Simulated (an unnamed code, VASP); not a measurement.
## AgCl in two plane-wave programs

Wanted: the spread between two codes on one cell, functional and k mesh. The cell is taken from a series of VASP runs on this material, whose earlier steps may have relaxed, scaled or displaced it; both programs get it as it stands.

Method: plane waves, with VASP 6.6.1 beside it; single point at LDA, band structure at LDA, spin-orbit coupling and band structure at LDA, in the unnamed code.

## Step 1: Set-up

It takes space group Pm-3m (No. 221, cubic). Conventional cell: a = 3.434 Å, b = 3.434 Å, c = 3.434 Å, α = 90.00°, β = 90.00°, γ = 90.00°. Nearest to Ag lie 8 Cl at 2.97 Å. Nearest to Cl lie 8 Ag at 2.97 Å. Farther neighbours and most contacts between anions are not listed.

## Step 2: unnamed code: single point, LDA

The unnamed code runs on its default PAW (the set named soft_2) files.

With cell and atoms fixed, the geometry can't cause a difference; cores, projectors, grids and the points listed under the comparison can.

Input file input.yaml:

```yaml
crystal:
  lattice:
    - [3.433973, 0.0, 0.0]
    - [0.0, 3.433973, 0.0]
    - [0.0, 0.0, 3.433973]
  atoms:
    - { symbol: Ag, position: [0.0, 0.0, 0.0] }
    - { symbol: Cl, position: [0.5, 0.5, 0.5] }
hamiltonian:
  xc: lda
  pseudopotentials: { kind: paw }
kpoints:
  mp_grid: { grid: [8, 8, 8] }
scf:
  occupations: { method: gaussian, width: 0.02 }
  n_extra_bands: 4
output:
  forces: true
  stress: true
  eigenvalues: true
  write_density: true
  write_potential: true
  elf: true
  volumetric_format: npy
```

Started as:

```
> dft run input.yaml --threads 2 --pin off --max-ram 4608MiB --backend cpu --events-out ev --progress --plain --runs-dir out
```

Numbers of over 12 decimals in the logs are rounded to 6 here.

The program printed:

```text
scf.n_extra_bands = 4 over 13 filled bands (N_el = 26.0): the run solves 17 bands
Engine: dft, x86_64-unknown-linux-gnu
Pseudopotentials: kind: paw
Pseudopotential: Ag, paw, valence charge 19, recommended cutoff 420 eV (normal), Ag.paw
Pseudopotential: Cl, paw, valence charge 7, recommended cutoff 420 eV (normal), Cl.paw
Functional definition: SPW92
  exchange = slater_x
  correlation = pw_c
Crystal: 2 atoms, lattice volume = 40.494 Å³
Basis set: ecut = 420 eV, 751 PW (Γ)
Bands: 17, of which v1, the nominal top of the filled ones, is band 13 counted from 1 (12 counted from 0)
Symmetry: 48 space group operations
Space group: Pm-3m (ITA 221), of the structure as read, at distance tolerance 3.4e-5 Å
k-points: 35 of 512
Non-local potential: Ag, projectors of the file, l = 0: 3, l = 1: 2, l = 2: 2, l = 3: 1
Non-local potential: Cl, projectors of the file, l = 0: 2, l = 1: 2, l = 2: 2
PAW form: soft (Blöchl's): semilocal exchange-correlation on the pseudo side does not see the compensation charge
PAW frozen core: Ag, regenerated for the run's functional, and the local potential with it (the file was generated under x = pbe(κ = 0.804, μ = 0.219515), c = pbe(β = 0.066725))
PAW frozen core: Cl, regenerated for the run's functional, and the local potential with it (the file was generated under x = pbe(κ = 0.804, μ = 0.219515), c = pbe(β = 0.066725))
PAW one-centre angular grid: Ag, 590 points (default); XC on 64 Gauss nodes
PAW one-centre angular grid: Cl, 110 points (default); XC on 64 Gauss nodes
Initial density: superposition of atomic densities (neutral atoms: chi_scale 0, normalization atom), corrected by the library's trained network
Initial wavefunctions: pseudopotential atomic-orbital guess
Functional: x = slater, c = lda
SCF iter   1: F=—  HF=-8502.544682 eV  |F-HF|=—  |Δ(HF+E_count)|=         —  Δρ=1.10e-2  dr2=4.64e-2  ethr=1.77e-3  ⟨swp⟩=5.1  Hψ=2843  notcnv=0
preconditioner: auto → none  [insulator: Δε(μ)=0.142 eV  Ē_g=10.791 eV  σ=0.020 eV  W_gap=1.00  n_scr=6 (ndim 8)  ℏωp=24.8 eV  f_vac=0.000  D(μ)=0.00/eV (n_scr^D=0)  ε∞_Penn≈6.3]
SCF iter   2: F=—  HF=-8502.530621 eV  |F-HF|=—  |Δ(HF+E_count)|=   1.41e-2  Δρ=4.17e-3  dr2=3.00e-3  ethr=1.78e-4  ⟨swp⟩=2.2  Hψ=1280  notcnv=0
SCF iter   3: F=—  HF=-8502.529653 eV  |F-HF|=—  |Δ(HF+E_count)|=   9.68e-4  Δρ=1.79e-3  dr2=6.31e-4  ethr=1.15e-5  ⟨swp⟩=2.2  Hψ=1072  notcnv=0
SCF iter   4: F=—  HF=-8502.529523 eV  |F-HF|=—  |Δ(HF+E_count)|=   1.30e-4  Δρ=8.14e-4  dr2=2.72e-4  ethr=2.43e-6  ⟨swp⟩=2.0  Hψ=903  notcnv=0
SCF iter   5: F=—  HF=-8502.529436 eV  |F-HF|=—  |Δ(HF+E_count)|=   8.73e-5  Δρ=1.17e-4  dr2=5.18e-6  ethr=1.05e-6  ⟨swp⟩=2.4  Hψ=774  notcnv=0
SCF iter   6: F=—  HF=-8502.529431 eV  |F-HF|=—  |Δ(HF+E_count)|=   4.22e-6  Δρ=1.07e-5  dr2=3.50e-8  ethr=3.85e-10  ⟨swp⟩=6.7  Hψ=3991  notcnv=0
SCF iter   7: F=-8502.529431 eV  HF=-8502.529431 eV  |F-HF|=4.55e-11  |Δ(HF+E_count)|=   6.85e-9  Δρ=4.77e-7  dr2=6.83e-11  ethr=1.35e-10  ⟨swp⟩=5.1  Hψ=3223  notcnv=0
SCF 1 converged in 7 iterations: F = -8502.529431 eV  dr2 = 6.83e-11
  greatest PAW one-centre occupation: 1.002 electrons in one spin orbital (limit 2), on the Ag atom at site 0 (counted from 0), in its partial waves of l = 0
SCF converged after 7 iterations
Free energy (F): -8502.529431 eV
Harris-Foulkes:  -8502.529431 eV  (|F-HF|=4.55e-11)
Internal energy: -8502.529431 eV  (E = F + TS)
E sigma→0 (E₀):  -8502.529431 eV
Fermi energy:    8.257933 eV
--- Per-component energies (eV) ---
  E_band       = -349.891722
  E_kinetic    = 686.935273
  E_local      = -3090.246352  (includes V_loc(G=0)·N_el)
  E_nonlocal   = 120.910899
  E_hartree    = 1350.314457
  E_xc         = -286.407999
  E_vxc        = -351.881792  (∫ρ·V_xc dr)
  E_paw        = -4398.695155  (= ΣΔE_a)
  E_vpaw       = -416.238644  (= ΣTr[D̂ρ^β])
  E_aug_tail   = 0.000362  (compensation charges beyond the density's cutoff)
  E_ewald      = -2886.256214
  E_core_change = 0.915299  (= ΣΔE_core)
  E_smearing   = -0.000000  (= −TS)
  E_closure    = 0.000000  (closes the sum)
  Σ components = -8502.529431   (vs F -8502.529431, Δ=0.00e0)
--- Forces (eV/Å), atoms counted from 1 ---
  atom   1  Ag    -0.00000000    -0.00000000     0.00000000
  atom   2  Cl     0.00000000    -0.00000000     0.00000000
  max |Σ_I F_I| component: 7.26e-30 eV/Å
--- Stress (GPa, compression-positive) ---
       -7.581999      -0.000000       0.000000
        0.000000      -7.581999       0.000000
        0.000000       0.000000      -7.581999
  P = ⅓ Tr σ = -7.5820 GPa (-75.820 kbar)
--- Band table (eV; the first three rows and the last of 35) ---
  k-point 0: bands = [... 9 lower, 6.2730, 6.6028, 6.6028, 6.6028, 8.3943, 17.2898, 17.2898, 21.4624]
  k-point 1: bands = [... 9 lower, 6.1194, 6.2804, 7.0161, 7.0161, 9.1777, 17.2837, 17.3014, 20.5677]
  k-point 2: bands = [... 9 lower, 6.1831, 6.2986, 7.5438, 7.5438, 10.3705, 16.4840, 17.2674, 19.1987]
  k-point 34: bands = [... 9 lower, 6.6005, 7.9304, 7.9304, 7.9304, 12.6282, 12.6282, 12.6282, 14.5162]
```

Wall time 2.2 s (2 threads of AMD EPYC 7B13 (Zen 3), shared host); peak memory 0.35 GiB; 2.9 s of CPU time.

The run ends at a pressure of -7.58 GPa.

## Step 3: VASP: single point, LDA

The same cell, functional (in two slightly different forms), mesh and smearing now go to VASP, with its own data sets and cutoff.

Lines of VASP's logs that name or quote its potential files are left out.

Input file INCAR:

```
SYSTEM = AgCl
PREC = Accurate
ENCUT = 400
EDIFF = 1E-08
NELM = 100
ISMEAR = 0
SIGMA = 0.02
LREAL = .FALSE.
ALGO = Normal
GGA = CA
NBANDS = 15
LASPH = .TRUE.
LORBIT = 11
LWAVE = .FALSE.
LCHARG = .FALSE.
KPAR = 4
```

Input file POSCAR:

```
AgCl
1.0
    3.4339730000      0.0000000000      0.0000000000
    0.0000000000      3.4339730000      0.0000000000
    0.0000000000      0.0000000000      3.4339730000
Ag Cl
1 1
Direct
    0.0000000000      0.0000000000      0.0000000000
    0.5000000000      0.5000000000      0.5000000000
```

Input file KPOINTS:

```
Automatic mesh
0
Gamma
8 8 8
0 0 0
```

Input file KPOINTS_OPT:

```
points round the band edges
26
Reciprocal
  0.5000000000   0.0000000000   0.0000000000 1
  0.0000000000   0.0000000000   0.0000000000 1
  0.4956277298   0.0000000000   0.0000000000 1
  0.5043722702   0.0000000000   0.0000000000 1
  0.5000000000  -0.0043722702   0.0000000000 1
  0.5000000000   0.0043722702   0.0000000000 1
  0.5000000000   0.0000000000  -0.0043722702 1
  0.5000000000   0.0000000000   0.0043722702 1
  0.4836039867   0.0000000000   0.0000000000 1
  0.5163960133   0.0000000000   0.0000000000 1
  0.5000000000  -0.0163960133   0.0000000000 1
  0.5000000000   0.0163960133   0.0000000000 1
  0.5000000000   0.0000000000  -0.0163960133 1
  0.5000000000   0.0000000000   0.0163960133 1
 -0.0043722702   0.0000000000   0.0000000000 1
  0.0043722702   0.0000000000   0.0000000000 1
  0.0000000000  -0.0043722702   0.0000000000 1
  0.0000000000   0.0043722702   0.0000000000 1
  0.0000000000   0.0000000000  -0.0043722702 1
  0.0000000000   0.0000000000   0.0043722702 1
 -0.0163960133   0.0000000000   0.0000000000 1
  0.0163960133   0.0000000000   0.0000000000 1
  0.0000000000  -0.0163960133   0.0000000000 1
  0.0000000000   0.0163960133   0.0000000000 1
  0.0000000000   0.0000000000  -0.0163960133 1
  0.0000000000   0.0000000000   0.0163960133 1
```

PAW data sets: Ag and Cl (LDA family, release 64).

Started as:

```
> mpirun -np 4 vasp_std
```

The program printed:

```text
[banner, memory and clock lines left out]
running    4 mpi-ranks, on    1 nodes
 distrk:  each k-point on    1 cores,    4 groups
 distr:  one band on    1 cores,    1 groups

 POSCAR found type information on POSCAR AgCl
 POSCAR found :  2 types and       2 ions
 LDA part: xc-table for (Slater(with rela. corr.)+CA(PZ))
 , standard interpolation
 POSCAR, INCAR and KPOINTS ok, starting setup
 FFT: planning ... GRIDC
 FFT: planning ... GRID_SOFT
 FFT: planning ... GRID
 WAVECAR not read
 entering main loop
       N       E                     dE             d eps       ncg     rms          rms(c)
DAV:   1     0.827204025208E+02    0.82720E+02   -0.74735E+03  1090   0.876E+02
DAV:   2    -0.389354333476E+01   -0.86614E+02   -0.78367E+02  1281   0.205E+02
DAV:   3    -0.665680196080E+01   -0.27633E+01   -0.27566E+01  1225   0.395E+01
DAV:   4    -0.667377813408E+01   -0.16976E-01   -0.16975E-01  1344   0.342E+00
DAV:   5    -0.667397215676E+01   -0.19402E-03   -0.19402E-03  1260   0.356E-01    0.559E+00
DAV:   6    -0.641339498858E+01    0.26058E+00   -0.44090E-01  1261   0.949E+00    0.388E+00
DAV:   7    -0.640370713549E+01    0.96879E-02   -0.10046E-01  1085   0.223E+00    0.202E+00
DAV:   8    -0.639809902107E+01    0.56081E-02   -0.79036E-03  1225   0.815E-01    0.331E-01
DAV:   9    -0.639772645707E+01    0.37256E-03   -0.49723E-04  1274   0.382E-01    0.672E-02
DAV:  10    -0.639773827277E+01   -0.11816E-04   -0.80245E-05  1225   0.808E-02    0.287E-02
DAV:  11    -0.639773800467E+01    0.26809E-06   -0.98729E-07  1323   0.959E-03    0.283E-03
DAV:  12    -0.639773800078E+01    0.38981E-08   -0.51341E-08  1324   0.340E-03
   1 F= -.63977380E+01 E0= -.63977380E+01  d E =-.617833E-12
 Start KPOINTS_OPT (optional k-point list driver)
k-point batch [1-26\26]
       N       E                     dE             ncg
DAV:   1     0.279691404188E+04   -0.35762E+04      804
DAV:   2     0.500805354239E+03   -0.22961E+04      948
DAV:   3     0.430392018795E+03   -0.70413E+02      927
DAV:   4     0.429989642117E+03   -0.40238E+00      990
DAV:   5     0.429984585340E+03   -0.50568E-02      920
DAV:   6     0.429984501871E+03   -0.83469E-04      997
DAV:   7     0.429984500317E+03   -0.15538E-05      927
DAV:   8     0.429984500289E+03   -0.28221E-07      941
DAV:   9     0.429984500286E+03   -0.28513E-08      705
```

From OUTCAR (step 3):

```text
ion  position               nearest neighbor table
   1  0.000  0.000  0.000-   2 2.97   2 2.97   2 2.97   2 2.97   2 2.97   2 2.97   2 2.97   2 2.97

  LATTYP: Found a simple cubic cell.
 ALAT       =     3.4339730000

 Subroutine GETGRP returns: Found 48 space group operations
 (whereof 48 operations were pure point group operations)

The static configuration has the point symmetry O_h .

 Found     35 irreducible k-points:

   k-points           NKPTS =     35   k-points in BZ     NKDIM =     35   number of bands    NBANDS=     15

   dimension x,y,z NGX =    24 NGY =   24 NGZ =   24
   dimension x,y,z NGXF=    48 NGYF=   48 NGZF=   48

   ENCUT  =  400.0 eV  29.40 Ry    5.42 a.u.   5.60  5.60  5.60*2*pi/ulx,y,z

   NELECT =      18.0000    total number of electrons

 k-points in reciprocal lattice and weights: Automatic mesh
   0.00000000  0.00000000  0.00000000       0.002
   0.12500000  0.00000000  0.00000000       0.012
   0.25000000  0.00000000  0.00000000       0.012
   0.37500000  0.00000000  0.00000000       0.012
   0.50000000  0.00000000  0.00000000       0.006
   0.12500000  0.12500000  0.00000000       0.023
   0.25000000  0.12500000  0.00000000       0.047
   0.37500000  0.12500000  0.00000000       0.047
   0.50000000  0.12500000  0.00000000       0.023
[...]
0.50000000  0.50000000  0.37500000       0.012
   0.50000000  0.50000000  0.50000000       0.002

 average (electrostatic) potential at core
       1 -73.4116       2 -94.7672

 E-fermi :   3.7655

 k-point     1 :       0.0000    0.0000    0.0000
  band No.  band energies     occupation
    ...
      5       1.8213      2.00000
      6       1.8213      2.00000
      7       2.1646      2.00000
      8       2.1646      2.00000
      9       2.1646      2.00000
     10       3.9823      0.00000
     11      12.9649      0.00000
     12      12.9649      0.00000
     13      17.0127      0.00000
     14      17.0127      0.00000
    ...

 k-point     2 :       0.1250    0.0000    0.0000
  band No.  band energies     occupation
    ...
      5       1.4688      2.00000
      6       1.6799      2.00000
      7       1.8288      2.00000
      8       2.5742      2.00000
      9       2.5742      2.00000
     10       4.7609      0.00000
     11      12.9546      0.00000
     12      12.9606      0.00000
     13      16.2072      0.00000
     14      16.2072      0.00000
    ...

 k-point     3 :       0.2500    0.0000    0.0000
  band No.  band energies     occupation
    ...
      5       1.0899      2.00000
      6       1.7356      2.00000
      7       1.8470      2.00000
      8       3.1021      2.00000
      9       3.1021      2.00000
     10       5.9516      0.00000
     11      12.0812      0.00000
     12      12.9486      0.00000
     13      14.8683      0.00000
     14      14.8683      0.00000
    ...

  Total       -1.9712360     -1.9712360     -1.9712360      0.0000000     -0.0000000      0.0000000
  in kB      -77.9935308    -77.9935308    -77.9935308      0.0000000     -0.0000000      0.0000000
  external PRESSURE =     -77.9935308 kB  Pullay stress =       0.0000000 kB

  energy-cutoff  :      400.00
  volume of cell :       40.49
      direct lattice vectors                 reciprocal lattice vectors
     3.433973000  0.000000000  0.000000000     0.291207881  0.000000000  0.000000000
     0.000000000  3.433973000  0.000000000     0.000000000  0.291207881  0.000000000
     0.000000000  0.000000000  3.433973000     0.000000000  0.000000000  0.291207881

 POSITION                                       TOTAL-FORCE (eV/Angst)
 -----------------------------------------------------------------------------------
      0.00000      0.00000      0.00000         0.000000      0.000000      0.000000
      1.71699      1.71699      1.71699         0.000000      0.000000      0.000000
 -----------------------------------------------------------------------------------
    total drift:                                0.000000      0.000000     -0.000000

  FREE ENERGIE OF THE ION-ELECTRON SYSTEM (eV)
  ---------------------------------------------------
  free  energy   TOTEN  =        -6.3977380008 eV

  energy  without entropy=       -6.3977380008  energy(sigma->0) =       -6.39773800

 total charge
# of ion       s       p       d       tot
------------------------------------------
    1        0.179   0.122   9.330   9.632
    2        1.607   3.416   0.000   5.023
--------------------------------------------------
tot          1.787   3.539   9.330  14.655

[... 3 further parts left out ...]
```

The run ends at a pressure of -7.80 GPa.

## Step 4: Differences

Known differences besides the potentials themselves: the two LDA forms differ slightly; the data sets hold 26 valence electrons in the unnamed code (default PAW (the set named soft_2) files) and 18 in VASP; the cutoff is 420 eV in the unnamed code and 400 eV in VASP; VASP's log shows a relativistic correction to its local exchange, the unnamed code's none. Total energies have different zeros and are not compared.

Compared:

```csv
quantity,unnamed code,VASP,difference
pressure (GPa),-7.58,-7.80,+0.22
gap on the k mesh (eV),0.275,0.304,-0.029
```

A gap on the mesh is an upper bound, since the band edges may lie between its points.

## Step 5: VASP: band structure, LDA, spin-orbit coupling

Levels along a path test the potential and the projectors away from the mesh points.

Input file INCAR:

```
SYSTEM = AgCl
PREC = Accurate
ENCUT = 400
EDIFF = 1E-06
NELM = 100
ISMEAR = 0
SIGMA = 0.02
LREAL = .FALSE.
ALGO = Normal
GGA = CA
LNONCOLLINEAR = .TRUE.
MAGMOM = 0 0 0 0 0 0
NBANDS = 30
GGA_COMPAT = .FALSE.
LASPH = .TRUE.
LSORBIT = .TRUE.
LMAXMIX = 4
LORBIT = 11
LWAVE = .FALSE.
LCHARG = .FALSE.
KPAR = 4
ISIF = 2
```

POSCAR is that of step 3.

KPOINTS is that of step 3.

Input file KPOINTS_OPT:

```
Line mode
16
Line-mode
Reciprocal
  0.00000000   0.00000000   0.00000000 GAMMA
  0.00000000   0.50000000   0.00000000 X

  0.00000000   0.50000000   0.00000000 X
  0.50000000   0.50000000   0.00000000 M

  0.50000000   0.50000000   0.00000000 M
  0.00000000   0.00000000   0.00000000 GAMMA

  0.00000000   0.00000000   0.00000000 GAMMA
  0.50000000   0.50000000   0.50000000 R

  0.50000000   0.50000000   0.50000000 R
  0.00000000   0.50000000   0.00000000 X

  0.50000000   0.50000000   0.00000000 M
  0.50000000   0.50000000   0.50000000 R
```

Started as:

```
> mpirun -np 4 vasp_ncl
```

The program printed:

```text
[... set-up lines as in an earlier step ...]
 entering main loop
       N       E                     dE             d eps       ncg     rms          rms(c)
DAV:   1     0.999672248786E+02    0.99967E+02   -0.73359E+03  2132   0.892E+02
DAV:   2    -0.151714751972E+01   -0.10148E+03   -0.94927E+02  2370   0.230E+02
DAV:   3    -0.665155238203E+01   -0.51344E+01   -0.50914E+01  2490   0.524E+01
DAV:   4    -0.669611955153E+01   -0.44567E-01   -0.44548E-01  2354   0.544E+00
[...]
DAV:  10    -0.641941945587E+01    0.37383E-04   -0.16773E-04  2376   0.148E-01    0.722E-02
DAV:  11    -0.641942864680E+01   -0.91909E-05   -0.53504E-05  2334   0.692E-02    0.245E-02
DAV:  12    -0.641942824823E+01    0.39857E-06   -0.45290E-06  2318   0.350E-02
   1 F= -.64194282E+01 E0= -.64194282E+01  d E =-.627516E-14  mag=     0.0000    -0.0000    -0.0000
 Start KPOINTS_OPT (optional k-point list driver)
k-point batch [1-35\96]
       N       E                     dE             ncg
DAV:   1     0.379546669381E+04   -0.84724E+04     2164
DAV:   2     0.286750423026E+03   -0.35087E+04     2370
DAV:   3     0.116648995726E+03   -0.17010E+03     2488
DAV:   4     0.115277472246E+03   -0.13715E+01     2346
DAV:   5     0.115259700382E+03   -0.17772E-01     2472
DAV:   6     0.115259388467E+03   -0.31191E-03     2374
DAV:   7     0.115259382112E+03   -0.63552E-05     2446
DAV:   8     0.115259381977E+03   -0.13484E-06     1682
[...]
k-point batch [71-96\96]
       N       E                     dE             ncg
DAV:   1     0.881069772074E+04   -0.12425E+05     1616
DAV:   2     0.632102908079E+04   -0.24897E+04     1768
DAV:   3     0.620498171960E+04   -0.11605E+03     1798
DAV:   4     0.620405514788E+04   -0.92657E+00     1740
DAV:   5     0.620404347117E+04   -0.11677E-01     1836
DAV:   6     0.620404327238E+04   -0.19879E-03     1776
DAV:   7     0.620404326849E+04   -0.38913E-05     1738
DAV:   8     0.620404326836E+04   -0.12024E-06     1190
```

From OUTCAR (step 5):

```text
  Total       -1.9828028     -1.9828028     -1.9828028      0.0000000      0.0000000      0.0000000
  in kB      -78.4511788    -78.4511788    -78.4511788      0.0000000      0.0000000      0.0000000
  external PRESSURE =     -78.4511788 kB  Pullay stress =       0.0000000 kB

 POSITION                                       TOTAL-FORCE (eV/Angst)
 -----------------------------------------------------------------------------------
      0.00000      0.00000      0.00000         0.000000      0.000000      0.000000
      1.71699      1.71699      1.71699         0.000000      0.000000      0.000000
 -----------------------------------------------------------------------------------
    total drift:                                0.000000     -0.000000     -0.000000

  FREE ENERGIE OF THE ION-ELECTRON SYSTEM (eV)
  ---------------------------------------------------
  free  energy   TOTEN  =        -6.4194282482 eV

  energy  without entropy=       -6.4194282482  energy(sigma->0) =       -6.41942825

 magnetization (x)
# of ion       s       p       d       tot
------------------------------------------
    1       -0.000   0.000   0.000  -0.000
    2        0.000   0.000   0.000   0.000
--------------------------------------------------
tot         -0.000   0.000   0.000  -0.000

 magnetization (y)
# of ion       s       p       d       tot
------------------------------------------
    1        0.000   0.000   0.000   0.000
    2        0.000   0.000   0.000   0.000
--------------------------------------------------
tot          0.000   0.000   0.000   0.000

 magnetization (z)
# of ion       s       p       d       tot
------------------------------------------
    1       -0.000  -0.000  -0.000  -0.000
    2        0.000   0.000   0.000   0.000
--------------------------------------------------
tot         -0.000  -0.000  -0.000  -0.000

[... 1 part as in an earlier step ...]

[... 2 further parts left out ...]
[key lines of the parts left out:]
E-fermi :   3.8880
```

The run ends at a pressure of -7.85 GPa.

(Part 1 of 2 ends here.)

[Lines on the potential files, build, host, timing and source positions are cut from VASP's logs without a mark.]

[Logs are printed without paths, hosts, clocks, repeated set-up lines and the standing remarks that a program may print on its own settings, such as how far it seeks lower states.]

[Hosts, paths, dates, database ids (printed as entryN), source tags and the programs' standing remarks are cut or masked in the printed files.]
